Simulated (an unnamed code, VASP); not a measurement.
# Sn in two plane-wave programs, part 2 of 2

Aim: how closely do two programs agree when they are given the same cell, functional and k mesh? Of the first pair: The structure shown is the end of the unnamed-code relaxation below.

VASP 6.6.1 and the unnamed code.

So far. Step 3 (VASP: single point, LDA, cell relaxed in part, pair 1): The run ends at a pressure of -2.16 GPa, with forces up to 2.5e-4 eV/Å.

## 6. VASP: single point, LDA, start cell, pair 2

Level of this step: LDA; plane waves and PAW (Sn_d) (VASP).

The same cell, functional (in two slightly different forms), mesh and smearing now go to VASP, with its own data sets.

INCAR

```
SYSTEM = Sn
PREC = Accurate
ENCUT = 400
EDIFF = 1E-06
NELM = 120
ISMEAR = 1
SIGMA = 0.2
LREAL = .FALSE.
ALGO = Normal
GGA = CA
NBANDS = 20
LORBIT = 11
LWAVE = .FALSE.
LCHARG = .FALSE.
ISIF = 2
LASPH = .TRUE.
GGA_COMPAT = .FALSE.
KPAR = 2
```

POSCAR

```
Sn
1.0
   -0.0215780000      3.2475190000      3.2475190000
    3.2475190000     -0.0215780000      3.2475190000
    3.2475190000      3.2475190000     -0.0215780000
Sn
2
Direct
    0.5000000000      0.5000000000      0.5000000000
    0.7500000000      0.7500000000      0.7500000000
```

KPOINTS

```
Automatic mesh
0
Gamma
12 12 12
0 0 0
```

The projector-augmented-wave data sets are Sn_d (LDA family, release 64).

Run with:

```console
> mpirun -np 2 vasp_std
```

Numbers of over 12 decimals in the logs are rounded to 6 here.

The program printed:

```text
[... set-up lines as in an earlier step ...]
 entering main loop
       N       E                     dE             d eps       ncg     rms          rms(c)
DAV:   1     0.208628000037E+03    0.20863E+03   -0.13275E+04  7644   0.176E+03
DAV:   2     0.130667477160E+02   -0.19556E+03   -0.19205E+03  7624   0.405E+02
DAV:   3    -0.837228538442E+01   -0.21439E+02   -0.21334E+02  8668   0.136E+02
DAV:   4    -0.903769199785E+01   -0.66541E+00   -0.66512E+00  8564   0.276E+01
[...]
DAV:   9    -0.893781252642E+01   -0.84487E-04   -0.16994E-04  9856   0.973E-02    0.149E-02
DAV:  10    -0.893781366501E+01   -0.11386E-05   -0.13489E-05  9748   0.418E-02    0.369E-03
DAV:  11    -0.893781402313E+01   -0.35812E-06   -0.11375E-06  6628   0.708E-03
   1 F= -.89378140E+01 E0= -.89376615E+01  d E =-.457684E-03
```

Hardware: 2 MPI ranks of AMD EPYC 9R45 (Zen 5), shared host.

Parts of OUTCAR (step 6):

```text
  Total       -0.3676853     -0.3676853     -0.3676853      0.1415832      0.1415832      0.1415832
  in kB       -8.5151983     -8.5151983     -8.5151983      3.2789158      3.2789158      3.2789158
  external PRESSURE =      -8.5151983 kB  Pullay stress =       0.0000000 kB

 POSITION                                       TOTAL-FORCE (eV/Angst)
 -----------------------------------------------------------------------------------
      3.23673      3.23673      3.23673        -0.055597     -0.055597     -0.055597
      4.85510      4.85510      4.85509         0.055597      0.055597      0.055597
 -----------------------------------------------------------------------------------
    total drift:                                0.000000     -0.000000      0.000000

  FREE ENERGIE OF THE ION-ELECTRON SYSTEM (eV)
  ---------------------------------------------------
  free  energy   TOTEN  =        -8.9378140231 eV

  energy  without entropy=       -8.9373563387  energy(sigma->0) =       -8.93766146

[... 1 part as in an earlier step ...]

[... 2 further parts left out ...]
[key lines of the parts left out:]
E-fermi :   5.2091
```

The run ends at a pressure of -0.85 GPa, with forces up to 0.096 eV/Å.

## 7. Side by side

What differs besides the data sets and the points named for the pairs above, as far as they apply: the cutoff is 420 eV in the unnamed code and 400 eV in VASP. Total energies have different zeros and are not compared.

Forces (eV/Å; atoms numbered as in POSCAR):

```csv
atom,"unnamed code x, y, z","VASP x, y, z"
Sn1,"-0.055, -0.055, -0.055","-0.056, -0.056, -0.056"
Sn2,"0.055, 0.055, 0.055","0.056, 0.056, 0.056"
```

The forces differ by 0.6 meV/Å r.m.s., which is 1.1 % of the r.m.s. force of 0.056 eV/Å (both taken over all components).

## 8. The unnamed code: relaxation, LDA

This run makes the geometry at which the two programs are then compared. The cell compared in this pair holds 68.74 Å³, against 69.18 Å³ for the pair before.

The structure compared here is the end of the unnamed-code relaxation.

This is the run of step 5 again, met here at its other cell.

## 9. VASP: single point, LDA, cell relaxed in part, pair 3

The same cell, functional (in two slightly different forms), mesh and smearing now go to VASP, with its own data sets.

INCAR, as its differences from that of step 6:

```diff
@@ -2,3 +2,3 @@
 PREC = Accurate
-ENCUT = 400
+ENCUT = 500
 EDIFF = 1E-06
```

POSCAR

```
Sn
1.0
   -0.0354232171      3.2336738649      3.2336738649
    3.2336738649     -0.0354232171      3.2336738649
    3.2336738649      3.2336738649     -0.0354232171
Sn
2
Direct
    0.4990154049      0.4990154049      0.4990154049
    0.7509845951      0.7509845951      0.7509845951
```

KPOINTS is that of step 6.

Run with:

```console
> mpirun -np 2 vasp_std
```

The program printed:

```text
[... set-up lines as in an earlier step ...]
 entering main loop
       N       E                     dE             d eps       ncg     rms          rms(c)
DAV:   1     0.223253528937E+03    0.22325E+03   -0.14801E+04  7632   0.200E+03
DAV:   2     0.151022265051E+02   -0.20815E+03   -0.20428E+03  7596   0.442E+02
DAV:   3    -0.827055408139E+01   -0.23373E+02   -0.23230E+02  8648   0.144E+02
DAV:   4    -0.903664259970E+01   -0.76609E+00   -0.76564E+00  8536   0.296E+01
[...]
DAV:   9    -0.893900111532E+01   -0.85174E-04   -0.17851E-04  9896   0.100E-01    0.151E-02
DAV:  10    -0.893900232256E+01   -0.12072E-05   -0.14830E-05  9856   0.446E-02    0.382E-03
DAV:  11    -0.893900270855E+01   -0.38599E-06   -0.11796E-06  6596   0.751E-03
   1 F= -.89390027E+01 E0= -.89389071E+01  d E =-.286974E-03
```

OUTCAR, selected parts (step 9):

```text
  Total       -0.2496910     -0.2496910     -0.2496910      0.1275057      0.1275057      0.1275057
  in kB       -5.8199178     -5.8199178     -5.8199178      2.9719651      2.9719651      2.9719651
  external PRESSURE =      -5.8199178 kB  Pullay stress =       0.0000000 kB

 POSITION                                       TOTAL-FORCE (eV/Angst)
 -----------------------------------------------------------------------------------
      3.20963      3.20963      3.20963        -0.000073     -0.000073     -0.000073
      4.83028      4.83028      4.83028         0.000073      0.000073      0.000073
 -----------------------------------------------------------------------------------
    total drift:                               -0.000000     -0.000000     -0.000000

  FREE ENERGIE OF THE ION-ELECTRON SYSTEM (eV)
  ---------------------------------------------------
  free  energy   TOTEN  =        -8.9390027085 eV

  energy  without entropy=       -8.9387157343  energy(sigma->0) =       -8.93890705

[... 1 part as in an earlier step ...]

[... 2 further parts left out ...]
[key lines of the parts left out:]
E-fermi :   5.2850
```

The run ends at a pressure of -0.58 GPa, with forces up to 1.3e-4 eV/Å.

## 10. Differences

Both answers:

```csv
quantity,unnamed code,VASP,difference
pressure (GPa),-0.59,-0.58,-0.01
```

## 11. Summary of results

```json
{
  "difference in pressure (single point, LDA, cell relaxed in part, pair 1)": "0.0085 GPa",
  "r.m.s. force difference (single point, LDA, start cell, pair 2)": "0.63 meV/Å",
  "difference in pressure (single point, LDA, cell relaxed in part, pair 3)": "-0.0097 GPa"
}
```

**Reading.** The r.m.s. force difference is 0.63 meV/Å (single point, LDA, start cell, pair 2), within the 12 meV/Å picked in this series as the mark of a large difference. 2 further pairs of this series are not shown here. Such differences can come from data sets, numerical settings and the points named under the comparisons, not from the functional's error against experiment.

[Lines on the potential files, build, host, timing and source positions are cut from VASP's logs without a mark.]

[Logs are printed without paths, hosts, clocks, repeated set-up lines and the standing remarks that a program may print on its own settings, such as how far it seeks lower states.]

[Hosts, paths, dates, database ids (printed as entryN), source tags and the programs' standing remarks are cut or masked in the printed files.]

[VASP runs that did not converge can be left out without a line of their own.]
